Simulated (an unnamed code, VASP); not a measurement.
# Li2S: VASP beside the unnamed code, part 2 of 2

Wanted: the spread between two codes on one cell, functional and k mesh. The cell is taken from a series of VASP runs on this material, whose earlier steps may have relaxed, scaled or displaced it; both programs get it as it stands.

VASP 6.6.1 and the unnamed code.

So far. Step 4 (Side by side): The walks stopped with 0.00 GPa left in the unnamed code and 0.02 GPa in VASP; each walk ends within a tolerance, so the volume difference is uncertain by about these residues over the bulk modulus, most in soft cells.

### Step 5. The unnamed code: relaxation of cell and atoms, PBE

Level of this step: the unnamed code beside VASP: Kohn-Sham DFT, plane waves, PBE (unnamed code).

The relaxed volume is the usual yardstick between codes: its relative difference is about their pressure difference at one cell divided by the bulk modulus. The cell compared in this pair holds 46.26 Å³, against 42.99 Å³ for the pair before.

The cell is taken from a series of VASP runs on this material, whose earlier steps may have relaxed, scaled or displaced it; both programs get it as it stands.

The input, input.yaml:

```yaml
crystal:
  lattice:
    - [0.0, 2.8492445037, 2.8492445037]
    - [2.8492445037, 0.0, 2.8492445037]
    - [2.8492445037, 2.8492445037, 0.0]
  atoms:
    - { symbol: S, position: [0.0, 0.0, 0.0] }
    - { symbol: Li, position: [0.75, 0.75, 0.75] }
    - { symbol: Li, position: [0.25, 0.25, 0.25] }
hamiltonian:
  xc: pbe
  pseudopotentials: { kind: paw }
kpoints:
  mp_grid: { grid: [12, 12, 12] }
scf:
  occupations: { method: methfessel_paxton, width: 0.15 }
relax:
  f_tol: 0.01
  max_steps: 60
  cell: { stress_tol: 0.05 }
output:
  forces: true
  stress: true
```

Started as:

```console
$ dft run input.yaml --threads 4 --pin off --max-ram 9216MiB --backend cpu --events-out ev --progress --plain --runs-dir out
```

Numbers of over 12 decimals in the logs are rounded to 6 here.

Log:

```text
[...]
Crystal: 3 atoms, lattice volume = 46.261 Å³
Basis set: ecut = 420 eV, 893 PW (Γ), exchange–correlation on 54×54×54 points (8 copies of the dense FFT grid, shifted against one another)
Bands: 10, of which v1, the nominal top of the filled ones, is band 6 counted from 1 (5 counted from 0)
Symmetry: 48 space group operations
[...]
k-points: 72 of 1728
[...]
-0.000000      -0.000000       0.000218
  P = ⅓ Tr σ = 0.0002 GPa (0.002 kbar)
--- Relaxed structure (3 steps of the walk, 3 accepted, 1 SCFs on fresh bases) ---
[...]
cell:  # Å, volume = 46.4373 Å³
    - [0, 2.852849, 2.852849]
    - [2.852849, 0, 2.852849]
    - [2.852849, 2.852849, 0]
  atoms:
    - { symbol: S, position: [0, 0, 0] }
    - { symbol: Li, position: [0.750000, 0.750000, 0.750000] }
    - { symbol: Li, position: [0.250000, 0.250000, 0.250000] }
[key lines of the parts left out:]
SCF converged after 5 iterations
Free energy (F): -1315.506286 eV
Fermi energy:    4.008139 eV
```

Run time: 3.7 s. Hardware: 4 threads of Arm Neoverse N1, shared host; peak memory 0.34 GiB.

### Step 6. VASP: relaxation of cell and atoms, PBE

The same cell, functional, mesh and smearing now go to VASP, with its own data sets and cutoff.

The input, INCAR:

```
SYSTEM = Li2S
PREC = Accurate
ENCUT = 650
EDIFF = 1E-06
NELM = 100
ISMEAR = 1
SIGMA = 0.15
LREAL = .FALSE.
ALGO = Normal
GGA = PE
NBANDS = 12
LORBIT = 11
LWAVE = .FALSE.
LCHARG = .FALSE.
KPAR = 4
IBRION = 2
NSW = 50
ISIF = 3
EDIFFG = -0.006
```

The input, POSCAR:

```
Li2S
1.0
    0.0000000000      2.8492445037      2.8492445037
    2.8492445037      0.0000000000      2.8492445037
    2.8492445037      2.8492445037      0.0000000000
S Li
1 2
Direct
    0.0000000000      0.0000000000      0.0000000000
    0.7500000000      0.7500000000      0.7500000000
    0.2500000000      0.2500000000      0.2500000000
```

The input, KPOINTS:

```
Automatic mesh
0
Gamma
12 12 12
0 0 0
```

Potentials, in the order of the species: S and Li_sv (PBE family, release 64).

Started as:

```console
$ mpirun -np 4 vasp_std
```

Log:

```text
[banner, memory and clock lines left out]
running    4 mpi-ranks, on    1 nodes
[...]
LDA part: xc-table for (Slater+PW92), standard interpolation
 POSCAR, INCAR and KPOINTS ok, starting setup
[...]
entering main loop
       N       E                     dE             d eps       ncg     rms          rms(c)
DAV:   1     0.489775416448E+02    0.48978E+02   -0.60832E+03  1728   0.113E+03
DAV:   2    -0.482531566173E+01   -0.53803E+02   -0.51278E+02  2056   0.216E+02
DAV:   3    -0.120936763292E+02   -0.72684E+01   -0.72281E+01  3320   0.532E+01
DAV:   4    -0.122921880401E+02   -0.19851E+00   -0.19842E+00  2308   0.119E+01
[...]
DAV:  12    -0.119950227878E+02   -0.21295E-05   -0.29239E-06  2152   0.145E-02    0.765E-02
DAV:  13    -0.119950232529E+02   -0.46516E-06   -0.14032E-05  2224   0.194E-02    0.685E-03
DAV:  14    -0.119950232080E+02    0.44958E-07   -0.57505E-07  1200   0.702E-03
   1 F= -.11995023E+02 E0= -.11995384E+02  d E =-.119950E+02
[...]
reached required accuracy - stopping structural energy minimisation
```

OUTCAR, selected parts (step 6):

```text
  Total       -0.0030523     -0.0030523     -0.0030523      0.0000000      0.0000000      0.0000000
  in kB       -0.1057098     -0.1057098     -0.1057098      0.0000000      0.0000000      0.0000000
  external PRESSURE =      -0.1057098 kB  Pullay stress =       0.0000000 kB

 POSITION                                       TOTAL-FORCE (eV/Angst)
 -----------------------------------------------------------------------------------
      0.00000      0.00000      0.00000         0.000000     -0.000000     -0.000000
      4.27387      4.27387      4.27387         0.000000      0.000000      0.000000
      1.42462      1.42462      1.42462        -0.000000     -0.000000      0.000000
 -----------------------------------------------------------------------------------
    total drift:                                0.000000      0.000000      0.000000

  FREE ENERGIE OF THE ION-ELECTRON SYSTEM (eV)
  ---------------------------------------------------
  free  energy   TOTEN  =       -11.9950232080 eV

  energy  without entropy=      -11.9961043687  energy(sigma->0) =      -11.99538359

[... 2 parts as in an earlier step ...]

[... 2 further parts left out ...]
[key lines of the parts left out:]
E-fermi :   1.5013
```

### Step 7. Comparison

What differs besides the data sets and the points named for the pairs above, as far as they apply: VASP leaves aspherical gradient terms in its spheres out (LASPH is not set), the unnamed code keeps them. Total energies have different zeros and are not compared.

The two programs side by side:

```
                                         quantity  unnamed  VASP  difference
                                      volume (Å³)   46.44  46.26     +0.38 %
edge a after relaxation, in the typed setting (Å)   4.035  4.029     +0.13 %
```

The walks stopped with 0.00 GPa left in the unnamed code and -0.01 GPa in VASP; each walk ends within a tolerance, so the volume difference is uncertain by about these residues over the bulk modulus, most in soft cells.

### Step 8. Results

| Quantity | Value |
| --- | --- |
| difference in volume (relaxation of cell and atoms, LDA) | 0.33 % |
| difference in volume (relaxation of cell and atoms, PBE) | 0.38 % |

**Reading.** The difference in volume is 0.38 % (relaxation of cell and atoms, PBE), within the 1.2 % picked in this series as the mark of a large difference, as far as the stopping tolerances let one tell. Such differences can come from data sets, numerical settings and the points named under the comparisons, not from the functional's error against experiment.

[Lines on the potential files, build, host, timing and source positions are cut from VASP's logs without a mark.]

[Logs are printed without paths, hosts, clocks, repeated set-up lines and the standing remarks that a program may print on its own settings, such as how far it seeks lower states.]

[Hosts, paths, dates, database ids (printed as entryN), source tags and the programs' standing remarks are cut or masked in the printed files.]
